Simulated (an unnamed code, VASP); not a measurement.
**Cross-check of HfS2 between VASP and the unnamed code**

Wanted: the spread between two codes on one cell, functional and k mesh.

Program: the unnamed code. Level of theory: plane waves, with VASP 6.6.1 beside it; single point at PBE, single point at RPBE and single point at PBE, spin-orbit coupling. Results are calculated unless marked as measured.

## (1) Set-up

The cell holds 6 atoms: 4 S and 2 Hf. Its edges and angles: a = 3.640 Å, b = 3.640 Å, c = 23.914 Å, α = 90.0°, β = 90.0°, γ = 120.0°. It derives from HfS2. Kind sheets cut from a layered crystal; sheets 2. Vacuum lies along c.

## (2) the unnamed code: single point, PBE

The unnamed code runs on its default PAW (the set named soft_2) files.

With cell and atoms fixed, the geometry can't cause a difference; cores, projectors, grids and the points listed under the comparison can.

input.yaml

```yaml
crystal:
  lattice:
    - [3.63966418, 0.0, 0.0]
    - [-1.81983209, 3.152041641, 0.0]
    - [0.0, 0.0, 23.9143686843]
  atoms:
    - { symbol: S, position: [0.333333333, 0.666666667, 0.686381016] }
    - { symbol: S, position: [0.666666667, 0.333333333, 0.566837563] }
    - { symbol: S, position: [0.333333333, 0.666666667, 0.433162437] }
    - { symbol: S, position: [0.666666667, 0.333333333, 0.313618984] }
    - { symbol: Hf, position: [0.0, 0.0, 0.62660929] }
    - { symbol: Hf, position: [0.0, 0.0, 0.37339071] }
hamiltonian:
  xc: pbe
  pseudopotentials: { kind: paw }
kpoints:
  mp_grid: { grid: [9, 9, 1] }
scf:
  occupations: { method: gaussian, width: 0.05 }
  n_extra_bands: 5
efield:
  axis: 3
  dipole_correction: true
  ramp_width: 0.04
output:
  forces: true
  eigenvalues: true
```

Launch:

```console
> dft run input.yaml --threads 4 --pin off --max-ram 9216MiB --backend cpu --events-out ev --progress --plain --runs-dir out
```

Numbers of over 12 decimals in the logs are rounded to 6 here.

The log of the run:

```text
scf.n_extra_bands = 5 over 38 filled bands (N_el = 76.0): the run solves 43 bands
Engine: dft, aarch64-unknown-linux-gnu
Pseudopotentials: kind: paw
Pseudopotential: S, paw, valence charge 6, recommended cutoff 420 eV (normal), S.paw
Pseudopotential: Hf, paw, valence charge 26, recommended cutoff 420 eV (normal), Hf.paw
Functional definition: PBE
  parameter kappa = 0.804
  parameter beta = 0.066725
  exchange = pbe_x(kappa = kappa, mu = beta*pi^2/3)
  correlation = pbe_c(beta = beta)
Crystal: 6 atoms, lattice volume = 274.355 Å³
Basis set: ecut = 420 eV, 5275 PW (Γ), exchange–correlation on 50×50×320 points (8 copies of the dense FFT grid, shifted against one another)
Bands: 43, of which v1, the nominal top of the filled ones, is band 38 counted from 1 (37 counted from 0)
Symmetry: 6 space group operations
k-points: 12 of 81 (time reversal used)
Non-local potential: S, projectors of the file, l = 0: 2, l = 1: 2, l = 2: 2
Non-local potential: Hf, projectors of the file, l = 0: 3, l = 1: 2, l = 2: 2, l = 3: 3
PAW form: soft (Blöchl's): semilocal exchange-correlation on the pseudo side does not see the compensation charge
PAW one-centre angular grid: S, 110 points (default); XC on 64 Gauss nodes
PAW one-centre angular grid: Hf, 590 points (default); XC on 64 Gauss nodes
Initial density: superposition of atomic densities (neutral atoms: chi_scale 0, normalization atom), corrected by the library's trained network
Initial wavefunctions: pseudopotential atomic-orbital guess
Functional: x = pbe(κ = 0.804, μ = 0.219515), c = pbe(β = 0.066725)
SCF iter   1: F=—  HF=-35060.384711 eV  |F-HF|=—  |Δ(HF+E_count)|=         —  Δρ=1.11e-3  dr2=5.66e-3  ethr=1.77e-3  p=0.000 e·Å  D=2.88e-15 V/Å  ΔV_dip=-0.00 eV  dr2_dipole=6.63e-9  V_vac-E_F(+/−)=5.70/5.70 eV  ⟨swp⟩=7.8  Hψ=2179  notcnv=0
efield: sawtooth ramp at fractional position 0.9800 (placed from the atoms, in the widest stretch of the axis that holds none; the zero of the levels goes with the place), width 0.0400; the density the first Hamiltonian is built on has a dipole p = 0.000 e·Å; the dipole correction subtracts the counter field D = 2.88e-15 V/Å, which shifts the + side's vacuum level by -0.00 eV against the − side's; the planar-averaged density in the ramp window peaks in size at 4.2e-5 e/Å³
preconditioner: auto → Resta (q_TF=auto, 2.203 Å⁻¹)  ε∞=3.5  [insulator: Δε(μ)=1.284 eV  Ē_g=10.946 eV  σ=0.050 eV  W_gap=1.00  n_scr=58 (ndim 8)  ℏωp=17.4 eV  f_vac=0.510  D(μ)=0.00/eV (n_scr^D=0)  ε∞_Penn≈3.5  vacuum switching on, ρ_ref=8.7e-3 e/Å³]
SCF iter   2: F=—  HF=-35060.385448 eV  |F-HF|=—  |Δ(HF+E_count)|=   7.37e-4  Δρ=6.16e-4  dr2=1.03e-3  ethr=7.45e-6  p=-0.000 e·Å  D=-1.54e-5 V/Å  ΔV_dip=0.00 eV  dr2_dipole=3.18e-10  V_vac-E_F(+/−)=5.73/5.73 eV  ⟨swp⟩=2.7  Hψ=1155  notcnv=0  defer=1
SCF iter   3: F=—  HF=-35060.385897 eV  |F-HF|=—  |Δ(HF+E_count)|=   4.49e-4  Δρ=3.11e-4  dr2=3.11e-4  ethr=1.36e-6  p=-0.000 e·Å  D=-1.22e-5 V/Å  ΔV_dip=0.00 eV  dr2_dipole=9.31e-10  V_vac-E_F(+/−)=5.72/5.72 eV  ⟨swp⟩=2.0  Hψ=634  notcnv=0  defer=1
SCF iter   4: F=—  HF=-35060.386248 eV  |F-HF|=—  |Δ(HF+E_count)|=   3.52e-4  Δρ=5.48e-5  dr2=1.26e-5  ethr=4.09e-7  p=-0.000 e·Å  D=-7.87e-7 V/Å  ΔV_dip=0.00 eV  dr2_dipole=6.32e-11  V_vac-E_F(+/−)=5.73/5.73 eV  ⟨swp⟩=2.2  Hψ=657  notcnv=0  defer=1
SCF iter   5: F=—  HF=-35060.386336 eV  |F-HF|=—  |Δ(HF+E_count)|=   8.79e-5  Δρ=2.74e-5  dr2=2.32e-6  ethr=1.66e-8  p=-0.000 e·Å  D=-2.28e-6 V/Å  ΔV_dip=0.00 eV  dr2_dipole=1.55e-10  V_vac-E_F(+/−)=5.73/5.73 eV  ⟨swp⟩=2.0  Hψ=960  notcnv=0  defer=1
SCF iter   6: F=—  HF=-35060.386337 eV  |F-HF|=—  |Δ(HF+E_count)|=   8.20e-7  Δρ=9.74e-6  dr2=3.45e-7  ethr=3.05e-9  p=0.000 e·Å  D=6.28e-7 V/Å  ΔV_dip=-0.00 eV  dr2_dipole=8.04e-11  V_vac-E_F(+/−)=5.73/5.73 eV  ⟨swp⟩=2.0  Hψ=960  notcnv=0  defer=1
SCF iter   7: F=—  HF=-35060.386337 eV  |F-HF|=—  |Δ(HF+E_count)|=   2.44e-7  Δρ=4.40e-6  dr2=1.13e-7  ethr=1.32e-10  p=-0.000 e·Å  D=-5.51e-7 V/Å  ΔV_dip=0.00 eV  dr2_dipole=1.74e-11  V_vac-E_F(+/−)=5.73/5.73 eV  ⟨swp⟩=11.5  Hψ=2567  notcnv=0
SCF iter   8: F=-35060.386337 eV  HF=-35060.386337 eV  |F-HF|=7.84e-9  |Δ(HF+E_count)|=   1.02e-7  Δρ=1.36e-6  dr2=6.32e-9  ethr=1.32e-10  p=0.000 e·Å  D=2.35e-7 V/Å  ΔV_dip=-0.00 eV  dr2_dipole=5.13e-12  V_vac-E_F(+/−)=5.73/5.73 eV  ⟨swp⟩=4.8  Hψ=1765  notcnv=0
SCF 1 converged in 8 iterations: F = -35060.386337 eV  dr2 = 6.32e-9
  greatest PAW one-centre occupation: 0.999 electrons in one spin orbital (limit 2), on the Hf atom at site 4 (counted from 0), in its partial waves of l = 0
SCF converged after 8 iterations
Free energy (F): -35060.386337 eV
Harris-Foulkes:  -35060.386337 eV  (|F-HF|=7.84e-9)
Internal energy: -35060.386337 eV  (E = F + TS)
E sigma→0 (E₀):  -35060.386337 eV
Fermi energy:    1.736883 eV
Dipole field:    D = -0.000002 V/Å  (p = -0.000004 e·Å, saw-weighted, corrected)
Work function:   Φ+ = 5.7332 eV   Φ− = 5.7331 eV
Levels:          The Fermi level and band energies are counted from a zero that moves with the ramp; work functions are not
--- Per-component energies (eV) ---
  E_band       = -1013.014714
  E_kinetic    = 1268.866927
  E_local      = -69562.804139  (includes V_loc(G=0)·N_el)
  E_nonlocal   = -2373.714115
  E_hartree    = 33852.929246
  E_xc         = -988.180221
  E_vxc        = -881.504375  (∫ρ·V_xc dr)
  E_paw        = -16254.864370  (= ΣΔE_a)
  E_vpaw       = 2830.278869  (= ΣTr[D̂ρ^β])
  E_aug_tail   = 0.000004  (compensation charges beyond the density's cutoff)
  E_efield     = 0.000000  (sawtooth field / dipole correction)
  E_vefield    = 0.000000  (∫n·V_field dr)
  E_ewald      = 18997.380331
  E_smearing   = -0.000000  (= −TS)
  E_closure    = -0.000000  (closes the sum)
  Σ components = -35060.386337   (vs F -35060.386337, Δ=0.00e0)
--- Forces (eV/Å), atoms counted from 1 ---
  atom   1  S      0.00000000    -0.00000000     0.26864538
  atom   2  S      0.00000000     0.00000000    -0.21492694
  atom   3  S      0.00000000    -0.00000000     0.21493119
  atom   4  S      0.00000000     0.00000000    -0.26864354
  atom   5  Hf     0.00000000     0.00000000     0.01744685
  atom   6  Hf    -0.00000000    -0.00000000    -0.01745127
  max |Σ_I F_I| component: 1.67e-6 eV/Å
--- Band table (eV; the first three rows and the last of 12) ---
  k-point 0: bands = [... 34 lower, 1.0450, 1.0450, 1.0893, 1.0893, 3.1377, 3.1377, 3.1526, 3.1526, ... 1 higher]
  k-point 1: bands = [... 34 lower, 0.3300, 0.7145, 0.7709, 0.8320, 3.1460, 3.1673, 3.5549, 3.5676, ... 1 higher]
  k-point 2: bands = [... 34 lower, 0.2218, 0.2881, 0.5141, 0.8098, 2.8577, 2.8955, 4.2645, 4.2818, ... 1 higher]
  k-point 11: bands = [... 34 lower, -0.7766, -0.6825, -0.6825, -0.5781, 3.8057, 3.8870, 4.6720, 4.6720, ... 1 higher]
```

Elapsed: 3.7 s, on 4 threads of Arm Neoverse V2, shared host; peak memory 0.62 GiB; 14 s of CPU time.

## (3) VASP: single point, PBE

The same cell, functional, mesh and smearing now go to VASP, with its own data sets and cutoff.

Lines of VASP's logs that name or quote its potential files are left out.

INCAR

```
SYSTEM = HfS2
PREC = Normal
ENCUT = 350
EDIFF = 1E-06
NELM = 120
ISMEAR = 0
SIGMA = 0.05
LREAL = .FALSE.
ALGO = Normal
GGA = PE
NBANDS = 22
LORBIT = 11
LWAVE = .FALSE.
LCHARG = .FALSE.
KPAR = 4
IDIPOL = 3
LDIPOL = .TRUE.
DIPOL = 0.5 0.5 0.5
LVHAR = .TRUE.
LVACPOTAV = .TRUE.
NEDOS = 1500
```

POSCAR

```
HfS2
1.0
    3.6396641800      0.0000000000      0.0000000000
   -1.8198320900      3.1520416410      0.0000000000
    0.0000000000      0.0000000000     23.9143686843
S Hf
4 2
Direct
    0.3333333330      0.6666666670      0.6863810160
    0.6666666670      0.3333333330      0.5668375630
    0.3333333330      0.6666666670      0.4331624370
    0.6666666670      0.3333333330      0.3136189840
    0.0000000000      0.0000000000      0.6266092900
    0.0000000000      0.0000000000      0.3733907100
```

KPOINTS

```
Automatic mesh
0
Gamma
9 9 1
0 0 0
```

Potentials, in the order of the species: S and Hf (PBE family, release 64).

Launch:

```console
> mpirun -np 4 vasp_std
```

The log of the run:

```text
[banner, memory and clock lines left out]
running    4 mpi-ranks, on    1 nodes
 distrk:  each k-point on    1 cores,    4 groups
 distr:  one band on    1 cores,    1 groups

 POSCAR found type information on POSCAR S Hf
 POSCAR found :  2 types and       6 ions
 LDA part: xc-table for (Slater+PW92), standard interpolation
 POSCAR, INCAR and KPOINTS ok, starting setup
 FFT: planning ... GRIDC
 FFT: planning ... GRID_SOFT
 FFT: planning ... GRID
 WAVECAR not read
 entering main loop
       N       E                     dE             d eps       ncg     rms          rms(c)
DAV:   1     0.181787551785E+03    0.18179E+03   -0.94748E+03   528   0.820E+02
DAV:   2    -0.253858496319E+02   -0.20717E+03   -0.19869E+03   824   0.186E+02
DAV:   3    -0.489547993894E+02   -0.23569E+02   -0.23308E+02   666   0.727E+01
DAV:   4    -0.496737195357E+02   -0.71892E+00   -0.71498E+00   698   0.150E+01
DAV:   5    -0.497033346729E+02   -0.29615E-01   -0.29595E-01   700   0.287E+00    0.214E+01
DAV:   6    -0.462416197580E+02    0.34617E+01   -0.93583E+00   624   0.116E+01    0.128E+01
DAV:   7    -0.459048696486E+02    0.33675E+00   -0.17420E+00   760   0.588E+00    0.279E+00
DAV:   8    -0.458884032876E+02    0.16466E-01   -0.14403E-01   690   0.190E+00    0.132E+00
DAV:   9    -0.458857829894E+02    0.26203E-02   -0.51452E-03   660   0.442E-01    0.765E-01
DAV:  10    -0.458842456002E+02    0.15374E-02   -0.33937E-03   640   0.307E-01    0.209E-01
DAV:  11    -0.458840861303E+02    0.15947E-03   -0.62950E-04   678   0.121E-01    0.726E-02
DAV:  12    -0.458840417367E+02    0.44394E-04   -0.80099E-05   660   0.442E-02    0.590E-02
DAV:  13    -0.458840562041E+02   -0.14467E-04   -0.26382E-04   612   0.668E-02    0.404E-02
DAV:  14    -0.458840717380E+02   -0.15534E-04   -0.11059E-05   688   0.191E-02    0.230E-02
DAV:  15    -0.458841278987E+02   -0.56161E-04   -0.66532E-06   600   0.112E-02    0.727E-03
DAV:  16    -0.458842317178E+02   -0.10382E-03   -0.19237E-05   582   0.165E-02    0.208E-02
DAV:  17    -0.458842735384E+02   -0.41821E-04   -0.62060E-06   584   0.886E-03    0.873E-03
DAV:  18    -0.458842838880E+02   -0.10350E-04   -0.44721E-06   546   0.889E-03    0.123E-02
DAV:  19    -0.458842930806E+02   -0.91926E-05   -0.54018E-07   394   0.410E-03    0.665E-03
DAV:  20    -0.458843258021E+02   -0.32722E-04   -0.18745E-06   436   0.570E-03    0.536E-03
DAV:  21    -0.458843435296E+02   -0.17727E-04   -0.79165E-07   408   0.336E-03    0.200E-03
DAV:  22    -0.458843492732E+02   -0.57436E-05   -0.22922E-07   356   0.172E-03    0.333E-03
DAV:  23    -0.458843532921E+02   -0.40188E-05   -0.30302E-07   372   0.154E-03    0.651E-04
DAV:  24    -0.458843537856E+02   -0.49357E-06   -0.48329E-08   288   0.925E-04
|                                                                             |
|           W    W    AA    RRRRR   N    N  II  N    N   GGGG   !!!           |
|           W    W   A  A   R    R  NN   N  II  NN   N  G    G  !!!           |
|           W    W  A    A  R    R  N N  N  II  N N  N  G       !!!           |
|           W WW W  AAAAAA  RRRRR   N  N N  II  N  N N  G  GGG   !            |
|           WW  WW  A    A  R   R   N   NN  II  N   NN  G    G                |
|           W    W  A    A  R    R  N    N  II  N    N   GGGG   !!!           |
|                                                                             |
|     Did not find any points to average over, which means that no vacuum     |
|     field-free region was found. Please increase the size of  your cell     |
|     in the dimension of the dipole correction to obtain accurate            |
|     workfunction values.                                                    |
|                                                                             |

   1 F= -.45884354E+02 E0= -.45884354E+02  d E =-.106101E-10
```

OUTCAR, selected parts (step 3):

```text
ion  position               nearest neighbor table
   1  0.333  0.667  0.686-   5 2.54   5 2.54   5 2.54
   2  0.667  0.333  0.567-   5 2.54   5 2.54   5 2.54
   3  0.333  0.667  0.433-   6 2.54   6 2.54   6 2.54
   4  0.667  0.333  0.314-   6 2.54   6 2.54   6 2.54
   5  0.000  0.000  0.627-   1 2.54   1 2.54   1 2.54   2 2.54   2 2.54   2 2.54
   6  0.000  0.000  0.373-   4 2.54   4 2.54   4 2.54   3 2.54   3 2.54   3 2.54

  LATTYP: Found a hexagonal cell.
 ALAT       =     3.6396641800
 C/A-ratio  =     6.5704876883

 Subroutine GETGRP returns: Found 12 space group operations
 (whereof 12 operations were pure point group operations)

The static configuration has the point symmetry D_3d.

 Found     12 irreducible k-points:

   k-points           NKPTS =     12   k-points in BZ     NKDIM =     12   number of bands    NBANDS=     22

   dimension x,y,z NGX =    18 NGY =   18 NGZ =  112
   dimension x,y,z NGXF=    36 NGYF=   36 NGZF=  224

   ENCUT  =  350.0 eV  25.72 Ry    5.07 a.u.   5.55  5.55 36.48*2*pi/ulx,y,z

   NELECT =      32.0000    total number of electrons

 k-points in reciprocal lattice and weights: Automatic mesh
   0.00000000  0.00000000  0.00000000       0.012
   0.11111111  0.00000000  0.00000000       0.074
   0.22222222  0.00000000  0.00000000       0.074
   0.33333333  0.00000000  0.00000000       0.074
   0.44444444  0.00000000  0.00000000       0.074
   0.11111111  0.11111111  0.00000000       0.074
   0.22222222  0.11111111  0.00000000       0.148
   0.33333333  0.11111111  0.00000000       0.148
   0.44444444  0.11111111  0.00000000       0.074
   0.22222222  0.22222222  0.00000000       0.074
   0.33333333  0.22222222  0.00000000       0.148
   0.33333333  0.33333333  0.00000000       0.025

 dipolmoment           0.000000      0.000000      0.000000 electrons x Angstroem

 average (electrostatic) potential at core
       1 -92.0047       2 -92.0250       3 -92.0250       4 -92.0047       5 -43.0415
       6 -43.0415

 E-fermi :  -1.4660

 k-point     1 :       0.0000    0.0000    0.0000
  band No.  band energies     occupation
    ...
     12      -2.1050      2.00000
     13      -1.7224      2.00000
     14      -1.7224      2.00000
     15      -1.6781      2.00000
     16      -1.6781      2.00000
     17       0.3575      0.00000
     18       0.3575      0.00000
     19       0.3721      0.00000
     20       0.3721      0.00000
     21       1.1132      0.00000
    ...

 k-point     2 :       0.1111    0.0000    0.0000
  band No.  band energies     occupation
    ...
     12      -2.5442      2.00000
     13      -2.4341      2.00000
     14      -2.0503      2.00000
     15      -1.9939      2.00000
     16      -1.9334      2.00000
     17       0.3668      0.00000
     18       0.3874      0.00000
     19       0.7723      0.00000
     20       0.7848      0.00000
     21       1.3567      0.00000
    ...

 k-point     3 :       0.2222    0.0000    0.0000
  band No.  band energies     occupation
    ...
     12      -3.7404      2.00000
     13      -2.5388      2.00000
     14      -2.4726      2.00000
     15      -2.2466      2.00000
     16      -1.9525      2.00000
     17       0.0811      0.00000
     18       0.1182      0.00000
     19       1.4763      0.00000
     20       1.4933      0.00000
     21       1.8239      0.00000
    ...

  Total        0.4534044      0.4534044      1.2069704     -0.0000000      0.0000000      0.0000000
  in kB        2.6477937      2.6477937      7.0484726     -0.0000000      0.0000000      0.0000000
  external PRESSURE =       4.1146867 kB  Pullay stress =       0.0000000 kB

  energy-cutoff  :      350.00
  volume of cell :      274.35
      direct lattice vectors                 reciprocal lattice vectors
     3.639664180  0.000000000  0.000000000     0.274750623  0.158627346  0.000000000
    -1.819832090  3.152041641  0.000000000     0.000000000  0.317254692  0.000000000
     0.000000000  0.000000000 23.914368684     0.000000000  0.000000000  0.041815864

 POSITION                                       TOTAL-FORCE (eV/Angst)
 -----------------------------------------------------------------------------------
     -0.00000      2.10136     16.41437         0.000000      0.000000      0.169750
      1.81983      1.05068     13.55556        -0.000000      0.000000     -0.118674
     -0.00000      2.10136     10.35881         0.000000      0.000000      0.118674
      1.81983      1.05068      7.50000        -0.000000     -0.000000     -0.169750
      0.00000      0.00000     14.98497         0.000000     -0.000000      0.018712
      0.00000      0.00000      8.92940        -0.000000      0.000000     -0.018712
 -----------------------------------------------------------------------------------
    total drift:                               -0.000000     -0.000000     -0.000000

  FREE ENERGIE OF THE ION-ELECTRON SYSTEM (eV)
  ---------------------------------------------------
  free  energy   TOTEN  =       -45.8843537856 eV

  energy  without entropy=      -45.8843537856  energy(sigma->0) =      -45.88435379

 vacuum level on the upper side and lower side of the slab         4.714         4.714

 total charge
# of ion       s       p       d       tot
------------------------------------------
    1        1.341   2.430   0.000   3.771
    2        1.342   2.429   0.000   3.771
    3        1.342   2.429   0.000   3.771
    4        1.341   2.430   0.000   3.771
    5        0.490   0.648   1.931   3.069
    6        0.490   0.648   1.931   3.069
--------------------------------------------------
tot          6.345  11.014   3.861  21.221

[... 3 further parts left out ...]
```

The data set Hf keeps the semicore shell frozen, which is cheaper and a little less accurate.

## (4) Comparison

Known differences besides the PAW data sets themselves: the data sets hold 76 valence electrons in the unnamed code (default PAW (the set named soft_2) files) and 32 in VASP; the cutoff is 420 eV in the unnamed code and 350 eV in VASP (PREC = Normal); VASP leaves aspherical gradient terms in its spheres out (LASPH is not set), the unnamed code keeps them. Total energies have different zeros and are not compared.

Compared:

```csv
quantity,unnamed code,VASP,difference
gap on the k mesh (eV),1.297,1.293,+0.005
```

Forces (eV/Å; atoms numbered as in POSCAR):

| atom | unnamed code x, y, z | VASP x, y, z |
| --- | --- | --- |
| S1 | 0.000, 0.000, 0.269 | 0.000, 0.000, 0.170 |
| S2 | 0.000, 0.000, -0.215 | 0.000, 0.000, -0.119 |
| S3 | 0.000, 0.000, 0.215 | 0.000, 0.000, 0.119 |
| S4 | 0.000, 0.000, -0.269 | 0.000, 0.000, -0.170 |
| Hf5 | 0.000, 0.000, 0.017 | 0.000, 0.000, 0.019 |
| Hf6 | 0.000, 0.000, -0.017 | 0.000, 0.000, -0.019 |

The forces differ by 46 meV/Å r.m.s., which is 66.4 % of the r.m.s. force of 0.07 eV/Å (both taken over all components).

## (5) Looking for the cause

The difference is large enough to ask for its cause, so further runs change the set-up of one program at a time, as the table lists.

```
                                        run  r.m.s. force difference (meV/Å)
                                   as above                               46
   unnamed's larger PAW set (cutoff 620 eV)                               50
norm-conserving potentials (cutoff 1143 eV)                               46
```

Wall times of the further runs, in the table's order: the unnamed code 8.9 s and the unnamed code 20 s, on 4 threads of Arm Neoverse V2, shared host.

(Continued in part 2 of 2.)

[Lines on the potential files, build, host, timing and source positions are cut from VASP's logs without a mark.]

[Logs are printed without paths, hosts, clocks, repeated set-up lines and the standing remarks that a program may print on its own settings, such as how far it seeks lower states.]

[Hosts, paths, dates, database ids (printed as entryN), source tags and the programs' standing remarks are cut or masked in the printed files.]
